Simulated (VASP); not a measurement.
# CeNi2As2: structure and properties in VASP, part 2 of 9

Wanted: the relaxed cell of CeNi2As2 and its properties. The start is a computed cell from the Materials Project.

VASP 6.6.1; PBEsol, DFT+U (Ce f 5 eV, Ni d 3 eV), spin-polarised from a ferromagnetic start; plane waves and PAW (Ce, Ni, As).

So far: The starting structure; Full relaxation (PBEsol + U).

### 2. Full relaxation (PBEsol + U) (continued)

From OUTCAR (step 2):

```text
ion  position               nearest neighbor table
   1  0.000  0.000  0.000-
   2  0.250  0.750  0.500-   5 2.33   4 2.33   5 2.33   4 2.33   3 2.84   3 2.84   3 2.84   3 2.84

  LATTYP: Found a body centered tetragonal cell.
 ALAT       =     4.0142923930
 C/A-ratio  =     2.5142136561

 Subroutine GETGRP returns: Found 16 space group operations
 (whereof 16 operations were pure point group operations)

The static configuration has the point symmetry D_4h.

 Found     75 irreducible k-points:

   k-points           NKPTS =     75   k-points in BZ     NKDIM =     75   number of bands    NBANDS=     29

   dimension x,y,z NGX =    40 NGY =   40 NGZ =   40
   dimension x,y,z NGXF=    80 NGYF=   80 NGZF=   80

   ENCUT  =  400.0 eV  29.40 Ry    5.42 a.u.   9.44  9.44  9.44*2*pi/ulx,y,z

   NELECT =      42.0000    total number of electrons

 k-points in reciprocal lattice and weights: Automatic mesh
   0.00000000  0.00000000  0.00000000       0.001
   0.11111111 -0.00000000  0.00000000       0.011
   0.22222222 -0.00000000  0.00000000       0.011
   0.33333333 -0.00000000  0.00000000       0.011
   0.44444444 -0.00000000  0.00000000       0.011
   0.11111111  0.11111111  0.00000000       0.011
   0.22222222  0.11111111  0.00000000       0.022
   0.33333333  0.11111111  0.00000000       0.022
   0.44444444  0.11111111  0.00000000       0.022
[...]
-0.44444444  0.44444444  0.44444444       0.005
  -0.44444444 -0.44444444  0.44444444       0.003

atom =   1  type =  1  l = 3

 onsite density matrix

spin component  1

  0.0057 -0.0000 -0.0017  0.0000 -0.0000 -0.0000  0.0000
 -0.0000  0.9644  0.0000 -0.0000  0.0000 -0.0000  0.0000
 -0.0017  0.0000  0.0073  0.0000  0.0000  0.0000  0.0000
  0.0000 -0.0000  0.0000  0.0070 -0.0000  0.0000  0.0000
 -0.0000  0.0000  0.0000 -0.0000  0.0073 -0.0000  0.0017
 -0.0000 -0.0000  0.0000  0.0000 -0.0000  0.0100 -0.0000
  0.0000  0.0000  0.0000  0.0000  0.0017 -0.0000  0.0057

spin component  2

  0.0051 -0.0000 -0.0015  0.0000 -0.0000 -0.0000 -0.0000
 -0.0000  0.0071  0.0000 -0.0000  0.0000  0.0000  0.0000
 -0.0015  0.0000  0.0067  0.0000  0.0000  0.0000  0.0000
  0.0000 -0.0000  0.0000  0.0064 -0.0000  0.0000  0.0000
 -0.0000  0.0000  0.0000 -0.0000  0.0067 -0.0000  0.0015
 -0.0000  0.0000  0.0000  0.0000 -0.0000  0.0089 -0.0000
 -0.0000  0.0000  0.0000  0.0000  0.0015 -0.0000  0.0051

 occupancies and eigenvectors

  o =  0.0042  v =  0.0000  0.0000  0.0000  0.0000  0.0000  0.0000  0.0000 -0.6604  0.0000 -0.4029  0.0000 -0.3300  0.0000  0.5409      0.0000  0.0000  0.0000  0.0000  0.0000  0.0000  0.0000  0.0000  0.0000  0.0000  0.0000  0.0000  0.0000  0.0000
  o =  0.0042  v =  0.0000  0.0000  0.0000  0.0000  0.0000  0.0000  0.0000  0.5409  0.0000  0.3300 -0.0000 -0.4029  0.0000  0.6604      0.0000  0.0000  0.0000  0.0000  0.0000  0.0000  0.0000  0.0000  0.0000  0.0000  0.0000  0.0000  0.0000  0.0000
  o =  0.0046  v =  0.8447  0.0000  0.5352 -0.0000  0.0022 -0.0000 -0.0035  0.0000  0.0000  0.0000  0.0000  0.0000  0.0000  0.0000      0.0000  0.0000  0.0000  0.0000  0.0000  0.0000  0.0000  0.0000  0.0000  0.0000  0.0000  0.0000  0.0000  0.0000
  o =  0.0046  v = -0.0035 -0.0000 -0.0022  0.0000  0.5352 -0.0000 -0.8447  0.0000  0.0000  0.0000  0.0000  0.0000  0.0000  0.0000      0.0000  0.0000  0.0000  0.0000  0.0000  0.0000  0.0000  0.0000  0.0000  0.0000  0.0000  0.0000  0.0000  0.0000
  o =  0.0064  v =  0.0000  0.0000  0.0000  0.0000  0.0000  0.0000  0.0000 -0.0000  0.0000 -0.0000 -1.0000 -0.0000  0.0000 -0.0000      0.0000  0.0000  0.0000  0.0000  0.0000  0.0000  0.0000  0.0000  0.0000  0.0000  0.0000  0.0000  0.0000  0.0000
  o =  0.0070  v =  0.0000 -0.0000 -0.0000 -1.0000  0.0000  0.0000  0.0000  0.0000  0.0000  0.0000  0.0000  0.0000  0.0000  0.0000      0.0000  0.0000  0.0000  0.0000  0.0000  0.0000  0.0000  0.0000  0.0000  0.0000  0.0000  0.0000  0.0000  0.0000
  o =  0.0071  v =  0.0000  0.0000  0.0000  0.0000  0.0000  0.0000  0.0000 -0.0000 -1.0000  0.0000 -0.0000  0.0000  0.0000  0.0000      0.0000  0.0000  0.0000  0.0000  0.0000  0.0000  0.0000  0.0000  0.0000  0.0000  0.0000  0.0000  0.0000  0.0000
  o =  0.0076  v =  0.0000  0.0000  0.0000  0.0000  0.0000  0.0000  0.0000 -0.2387 -0.0000  0.3912  0.0000 -0.7587  0.0000 -0.4629      0.0000  0.0000  0.0000  0.0000  0.0000  0.0000  0.0000  0.0000  0.0000  0.0000  0.0000  0.0000  0.0000  0.0000
  o =  0.0076  v =  0.0000  0.0000  0.0000  0.0000  0.0000  0.0000  0.0000 -0.4629  0.0000  0.7587 -0.0000  0.3912 -0.0000  0.2387      0.0000  0.0000  0.0000  0.0000  0.0000  0.0000  0.0000  0.0000  0.0000  0.0000  0.0000  0.0000  0.0000  0.0000
  o =  0.0084  v = -0.5352  0.0000  0.8448 -0.0000 -0.0000 -0.0000  0.0000  0.0000  0.0000  0.0000  0.0000  0.0000  0.0000  0.0000      0.0000  0.0000  0.0000  0.0000  0.0000  0.0000  0.0000  0.0000  0.0000  0.0000  0.0000  0.0000  0.0000  0.0000
  o =  0.0084  v =  0.0000 -0.0000 -0.0000  0.0000  0.8448  0.0000  0.5352  0.0000  0.0000  0.0000  0.0000  0.0000  0.0000  0.0000      0.0000  0.0000  0.0000  0.0000  0.0000  0.0000  0.0000  0.0000  0.0000  0.0000  0.0000  0.0000  0.0000  0.0000
  o =  0.0089  v =  0.0000  0.0000  0.0000  0.0000  0.0000  0.0000  0.0000  0.0000 -0.0000 -0.0000 -0.0000 -0.0000 -1.0000 -0.0000      0.0000  0.0000  0.0000  0.0000  0.0000  0.0000  0.0000  0.0000  0.0000  0.0000  0.0000  0.0000  0.0000  0.0000
  o =  0.0100  v =  0.0000 -0.0000 -0.0000 -0.0000  0.0000 -1.0000  0.0000  0.0000  0.0000  0.0000  0.0000  0.0000  0.0000  0.0000      0.0000  0.0000  0.0000  0.0000  0.0000  0.0000  0.0000  0.0000  0.0000  0.0000  0.0000  0.0000  0.0000  0.0000
  o =  0.9644  v =  0.0000 -1.0000  0.0000  0.0000  0.0000  0.0000  0.0000  0.0000  0.0000  0.0000  0.0000  0.0000  0.0000  0.0000      0.0000  0.0000  0.0000  0.0000  0.0000  0.0000  0.0000  0.0000  0.0000  0.0000  0.0000  0.0000  0.0000  0.0000

atom =   2  type =  2  l = 2

 onsite density matrix

spin component  1

  0.9124  0.0000  0.0000  0.0000  0.0000
  0.0000  0.8570  0.0000 -0.0000 -0.0000
  0.0000  0.0000  0.8760 -0.0000  0.0000
  0.0000 -0.0000 -0.0000  0.8570 -0.0000
  0.0000 -0.0000  0.0000 -0.0000  0.8482

spin component  2

  0.9127  0.0000  0.0000  0.0000 -0.0000
  0.0000  0.8566  0.0000 -0.0000 -0.0000
  0.0000  0.0000  0.8755 -0.0000  0.0000
  0.0000 -0.0000 -0.0000  0.8566 -0.0000
 -0.0000 -0.0000  0.0000 -0.0000  0.8480

 occupancies and eigenvectors

  o =  0.8480  v =  0.0000  0.0000  0.0000  0.0000  0.0000  0.0000 -0.0000  0.0000 -0.0000 -1.0000      0.0000  0.0000  0.0000  0.0000  0.0000  0.0000  0.0000  0.0000  0.0000  0.0000
[...]
o =  0.9124  v =  1.0000  0.0000  0.0000  0.0000  0.0000  0.0000  0.0000  0.0000  0.0000  0.0000      0.0000  0.0000  0.0000  0.0000  0.0000  0.0000  0.0000  0.0000  0.0000  0.0000
  o =  0.9127  v =  0.0000  0.0000  0.0000  0.0000  0.0000  1.0000  0.0000  0.0000  0.0000  0.0000      0.0000  0.0000  0.0000  0.0000  0.0000  0.0000  0.0000  0.0000  0.0000  0.0000

atom =   3  type =  2  l = 2

 onsite density matrix

spin component  1

  0.9124  0.0000  0.0000  0.0000 -0.0000
  0.0000  0.8570  0.0000 -0.0000 -0.0000
  0.0000  0.0000  0.8760 -0.0000  0.0000
  0.0000 -0.0000 -0.0000  0.8570 -0.0000
 -0.0000 -0.0000  0.0000 -0.0000  0.8482

spin component  2

 occupancies and eigenvectors

  o =  0.8480  v =  0.0000  0.0000  0.0000  0.0000  0.0000  0.0000 -0.0000 -0.0000 -0.0000  1.0000      0.0000  0.0000  0.0000  0.0000  0.0000  0.0000  0.0000  0.0000  0.0000  0.0000
  o =  0.8482  v =  0.0000 -0.0000 -0.0000  0.0000  1.0000  0.0000  0.0000  0.0000  0.0000  0.0000      0.0000  0.0000  0.0000  0.0000  0.0000  0.0000  0.0000  0.0000  0.0000  0.0000
  o =  0.8566  v =  0.0000  0.0000  0.0000  0.0000  0.0000  0.0000 -0.9867 -0.0000  0.1626 -0.0000      0.0000  0.0000  0.0000  0.0000  0.0000  0.0000  0.0000  0.0000  0.0000  0.0000
  o =  0.8566  v =  0.0000  0.0000  0.0000  0.0000  0.0000  0.0000 -0.1626 -0.0000 -0.9867 -0.0000      0.0000  0.0000  0.0000  0.0000  0.0000  0.0000  0.0000  0.0000  0.0000  0.0000
  o =  0.8570  v =  0.0000 -0.7717 -0.0000 -0.6360  0.0000  0.0000  0.0000  0.0000  0.0000  0.0000      0.0000  0.0000  0.0000  0.0000  0.0000  0.0000  0.0000  0.0000  0.0000  0.0000
  o =  0.8570  v =  0.0000  0.6360  0.0000 -0.7717  0.0000  0.0000  0.0000  0.0000  0.0000  0.0000      0.0000  0.0000  0.0000  0.0000  0.0000  0.0000  0.0000  0.0000  0.0000  0.0000
  o =  0.8755  v =  0.0000  0.0000  0.0000  0.0000  0.0000  0.0000 -0.0000  1.0000 -0.0000  0.0000      0.0000  0.0000  0.0000  0.0000  0.0000  0.0000  0.0000  0.0000  0.0000  0.0000
  o =  0.8760  v =  0.0000 -0.0000  1.0000 -0.0000  0.0000  0.0000  0.0000  0.0000  0.0000  0.0000      0.0000  0.0000  0.0000  0.0000  0.0000  0.0000  0.0000  0.0000  0.0000  0.0000
  o =  0.9124  v =  1.0000  0.0000  0.0000  0.0000  0.0000  0.0000  0.0000  0.0000  0.0000  0.0000      0.0000  0.0000  0.0000  0.0000  0.0000  0.0000  0.0000  0.0000  0.0000  0.0000
  o =  0.9127  v =  0.0000  0.0000  0.0000  0.0000  0.0000  1.0000  0.0000  0.0000  0.0000  0.0000      0.0000  0.0000  0.0000  0.0000  0.0000  0.0000  0.0000  0.0000  0.0000  0.0000

 average (electrostatic) potential at core
       1 -74.6163       2 -81.5097       3 -81.5097       4 -45.9967       5 -45.9967

 E-fermi :   8.7958

 spin component 1
 k-point     1 :       0.0000    0.0000    0.0000
  band No.  band energies     occupation
    ...
     17       6.9530      1.00000
     18       6.9530      1.00000
     19       7.0446      1.00000
     20       7.4944      1.00000
     21       7.6894      1.00000
     22       9.3949     -0.00010
     23       9.3949     -0.00010
     24      11.0141     -0.00000
     25      11.5314     -0.00000
     26      11.7493     -0.00000
    ...

 k-point     2 :       0.1111   -0.0000    0.0000
  band No.  band energies     occupation
    ...
     17       6.8936      1.00000
     18       6.9399      1.00000
     19       6.9832      1.00000
     20       7.6141      1.00000
     21       7.7059      1.00000
     22       9.1276     -0.02035
     23       9.3872     -0.00012
     24      11.2328     -0.00000
     25      11.7460     -0.00000
     26      11.7496     -0.00000
    ...

 k-point     3 :       0.2222   -0.0000    0.0000
  band No.  band energies     occupation
    ...
     18       6.9277      1.00000
     19       6.9347      1.00000
     20       7.7445      1.00000
     21       7.8927      1.00000
     22       8.7899      0.52487
     23       9.7221     -0.00000
     24      11.0207     -0.00000
     25      11.7113     -0.00000
     26      11.7892     -0.00000
     27      11.8289     -0.00000
    ...

 k-point     4 :       0.3333   -0.0000    0.0000
  band No.  band energies     occupation
    ...
     17       6.6642      1.00000
     18       6.9460      1.00000
     19       6.9574      1.00000
     20       7.9775      1.00000
     21       7.9954      1.00000
     22       9.0049     -0.02925
     23      10.3955     -0.00000
     24      10.4677     -0.00000
     25      11.2858     -0.00000
     26      11.7780     -0.00000
    ...

 k-point     5 :       0.4444   -0.0000    0.0000
  band No.  band energies     occupation
    ...
     17       6.6211      1.00000
     18       6.9299      1.00000
     19       6.9642      1.00000
     20       7.8973      1.00000
     21       8.6139      1.01296
     22       9.5330     -0.00000
     23       9.6533     -0.00000
     24      10.6943     -0.00000
     25      11.1494     -0.00000
     26      11.1952     -0.00000
    ...

 k-point     6 :       0.1111    0.1111    0.0000
  band No.  band energies     occupation
    ...
     18       6.9391      1.00000
     19       7.0199      1.00000
     20       7.6413      1.00000
     21       7.8340      1.00000
     22       8.7314      0.75743
     23       9.8952     -0.00000
     24      11.3978     -0.00000
     25      11.4486     -0.00000
     26      11.7076     -0.00000
     27      11.7473     -0.00000
    ...

  Total        0.0129556      0.0129556     -0.0164459      0.0000000      0.0000000      0.0000000
  in kB        0.2560334      0.2560334     -0.3250096      0.0000000      0.0000000      0.0000000
  external PRESSURE =       0.0623524 kB  Pullay stress =       0.0000000 kB

  energy-cutoff  :      400.00
  volume of cell :       81.07
      direct lattice vectors                 reciprocal lattice vectors
    -2.024857995  2.024857995  4.943355728     0.000000000  0.246930897  0.101145867
     2.024857995 -2.024857995  4.943355728     0.246930897  0.000000000  0.101145867
     2.024857995  2.024857995 -4.943355728     0.246930897  0.246930897  0.000000000

 POSITION                                       TOTAL-FORCE (eV/Angst)
 -----------------------------------------------------------------------------------
      0.00000      0.00000     -0.00000        -0.000000     -0.000000      0.000000
      2.02486     -0.00000      2.47168        -0.000000     -0.000000      0.000000
     -0.00000      2.02486      2.47168        -0.000000     -0.000000      0.000000
      0.00000      0.00000      6.27309         0.000000      0.000000      0.006394
      0.00000      0.00000      3.61362         0.000000      0.000000     -0.006394
 -----------------------------------------------------------------------------------
    total drift:                                0.000000     -0.000000     -0.000000

  FREE ENERGIE OF THE ION-ELECTRON SYSTEM (eV)
  ---------------------------------------------------
  free  energy   TOTEN  =       -28.7704054317 eV

  energy  without entropy=      -28.7714511919  energy(sigma->0) =      -28.77075402

 reached required accuracy - stopping structural energy minimisation

 total charge
# of ion       s       p       d       f       tot
--------------------------------------------------
    1        2.001   5.700   0.862   1.049   9.612
    2        0.440   0.511   8.666   0.000   9.617
    3        0.440   0.511   8.666   0.000   9.617
    4        1.202   1.543   0.094   0.000   2.839
    5        1.202   1.543   0.094   0.000   2.839
--------------------------------------------------
tot          5.285   9.808  18.381   1.049  34.523

 magnetization (x)
# of ion       s       p       d       f       tot
--------------------------------------------------
    1       -0.002  -0.003   0.021   0.960   0.976
    2       -0.001  -0.001   0.001   0.000  -0.001
    3       -0.001  -0.001   0.001   0.000  -0.001
    4       -0.002  -0.005   0.001   0.000  -0.006
    5       -0.002  -0.005   0.001   0.000  -0.006
--------------------------------------------------
tot         -0.009  -0.014   0.025   0.960   0.961

[... 6 further parts left out ...]
```

The magnetic state follows from one typed start and may not be the lowest. DFT+U on an f shell has many metastable occupations, and no search among them was made. A U on the itinerant d states of such a compound is hard to justify; it moves the bands at the Fermi level and favours large moments. The PAW data sets were made with PBE, which is usual practice but a small mismatch for other functionals. The run keeps the 16 symmetry operations of its start, so it cannot find a distortion of lower symmetry.

The steps of the relaxation:

```
step  energy less that of the first step (eV)  largest force (eV/Å)  pressure (GPa)  volume (Å³)
   1                                   0.0000                0.0932           -0.30        81.32
   2                                  -0.0094                0.0360            0.31        80.96
   3                                  -0.0127                0.0069            0.76        80.66
   4                                  -0.0129                0.0190            0.93        80.58
   5                                  -0.0120                0.0579           -0.96        81.65
   6                                  -0.0146                0.0147            0.02        81.05
   7                                  -0.0146                0.0142            0.02        81.04
   8                                  -0.0141                0.0026            0.44        80.81
   9                                  -0.0146                0.0137            0.08        81.03
  10                                  -0.0146                0.0064            0.01        81.07
```

```
conventional cell, symmetrised  before  after  change
                         a (Å)   4.014  4.050  +0.9 %
                         b (Å)   4.014  4.050  +0.9 %
                         c (Å)  10.093  9.887  -2.0 %
              volume (Å³/atom)   16.26  16.21  -0.3 %
```

The atoms that moved most (Å, as changes of fractional coordinates times the final cell):

```
atom     dx     dy      dz  length
 As4  0.000  0.000   0.010   0.010
 As5  0.000  0.000  -0.010   0.010
```

The relaxed structure:

```xyz
5
Lattice="-2.0249 2.0249 4.9434 2.0249 -2.0249 4.9434 2.0249 2.0249 -4.9434" Properties=species:S:1:pos:R:3 pbc="T T T"
Ce    0.0000    0.0000    0.0000
Ni    2.0249    0.0000    2.4717
Ni    0.0000    2.0249    2.4717
As    0.0000    0.0000    6.2731
As    0.0000    0.0000    3.6136
```

Numbers from this step:

```
electrons                                         : 42
bands                                             : 29
irreducible k-points                              : 75
symmetry operations                               : 16
free energy (TOTEN)                               : -28.77 eV
energy at zero smearing                           : -28.77 eV
Fermi energy                                      : 8.796 eV
pressure                                          : 0.006235 GPa
moment of the cell, from the last line of the log : 0.9968 μB
metallic                                          : yes
SCF cycles over all ionic steps                   : 108
```

Spin moment in the PAW sphere by atom:

```
atom  spin moment in the PAW sphere (μB)
 Ce1                               0.976
 Ni2                              -0.001
 Ni3                              -0.001
 As4                              -0.006
 As5                              -0.006
```

It ends with a largest force of 0.006 eV/Å and a pressure of 0.01 GPa.

Wall times in the study that this comes from, which may hold more runs than are used here (VASP, PBEsol+U, spin-polarised, CeNi2As2, 5 atoms, cutoff 400 eV), all on 4 MPI ranks of Intel Xeon Platinum 8488C (Sapphire Rapids), shared host:

| run | k-mesh | runs | wall time |
| --- | --- | --- | --- |
| cell relaxation | 9×9×9 | 1 | 11 min |
| SCF | 9×9×9 | 1 | 2.6 min |
| SCF and bands | 9×9×9 | 2 | 5.8 to 13 min each |
| SCF and DOS | 14×14×14 | 1 | 11 min |
| finite displacements | 10×10×10 | 1 | 71 min |
| SCF and field gradients | 9×9×9 | 1 | 4.1 min |

(Part 2 of 9 ends here.)

[Lines on the potential files, build, host, timing and source positions are cut from VASP's logs without a mark.]

[Logs are printed without paths, hosts, clocks, repeated set-up lines and the standing remarks that a program may print on its own settings, such as how far it seeks lower states.]

[Hosts, paths, dates, database ids (printed as entryN), source tags and the programs' standing remarks are cut or masked in the printed files.]

[A measured line is paired with the nearest computed mode of its activity, which favours agreement.]

[In band tables of VASP the shares of atoms and orbitals are scaled to a sum of 1 inside the atoms' spheres.]
